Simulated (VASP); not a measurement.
Here is a VASP 6.6.1 calculation.

The input INCAR:

```
SYSTEM = YbAl3
ALGO = Fast ; EDIFF = 1E-6
ENCUT = 520 ; GGA = PE
ISIF = 2 ; ISMEAR = -1
ISPIN = 2 ; LASPH = .True.
LCHARG = .False. ; LMAXMIX = 6
LORBIT = 11 ; LREAL = .False.
LWAVE = .False. ; MAGMOM = 2.5 0 0 0
NELM = 100 ; PREC = Accurate
SIGMA = 0.05
```

Contents of KPOINTS:

```
k-points
0
Gamma
  6 6 6
  0 0 0
```

POSCAR

```
YbAl3
1.0
    4.2921000000      0.0000000000      0.0000000000
    0.0000000000      4.2921000000      0.0000000000
    0.0000000000      0.0000000000      4.2921000000
Yb Al
1 3
Direct
    0.0000000000      0.0000000000      0.0000000000
    0.5000000000      0.0000000000      0.5000000000
    0.5000000000      0.5000000000      0.0000000000
    0.0000000000      0.5000000000      0.5000000000
```

Potentials or basis: VASP PAW PBE potentials, release 64 (Yb, Al).

The run is started by

```bash
$ cat potpaw_PBE.64/Yb/POTCAR potpaw_PBE.64/Al/POTCAR > POTCAR
$ mpirun -np 1 vasp_std > vasp.out
```

**Question.** What does it give for the net moment?

**Answer.** 0.00 μB per cell.

**Question.** What does it give for the band gap on the k mesh?

**Answer.** None (metal or under the smearing width).

**Question.** Estimate the pressure.

**Answer.** -2.9 GPa.

Caveat: spin-orbit coupling is left out, which moves the levels of the heavy elements; without U or exact exchange the f levels are misplaced, which can shift volumes. The state reached can hang on the start; a lower one may exist.

Run time: the PBE single point behind this (4 atoms in its input) needed 2.4 min (wall time) on one MPI rank of Intel Xeon Platinum 8259CL (Skylake/Cascade Lake). The host was shared with other jobs.
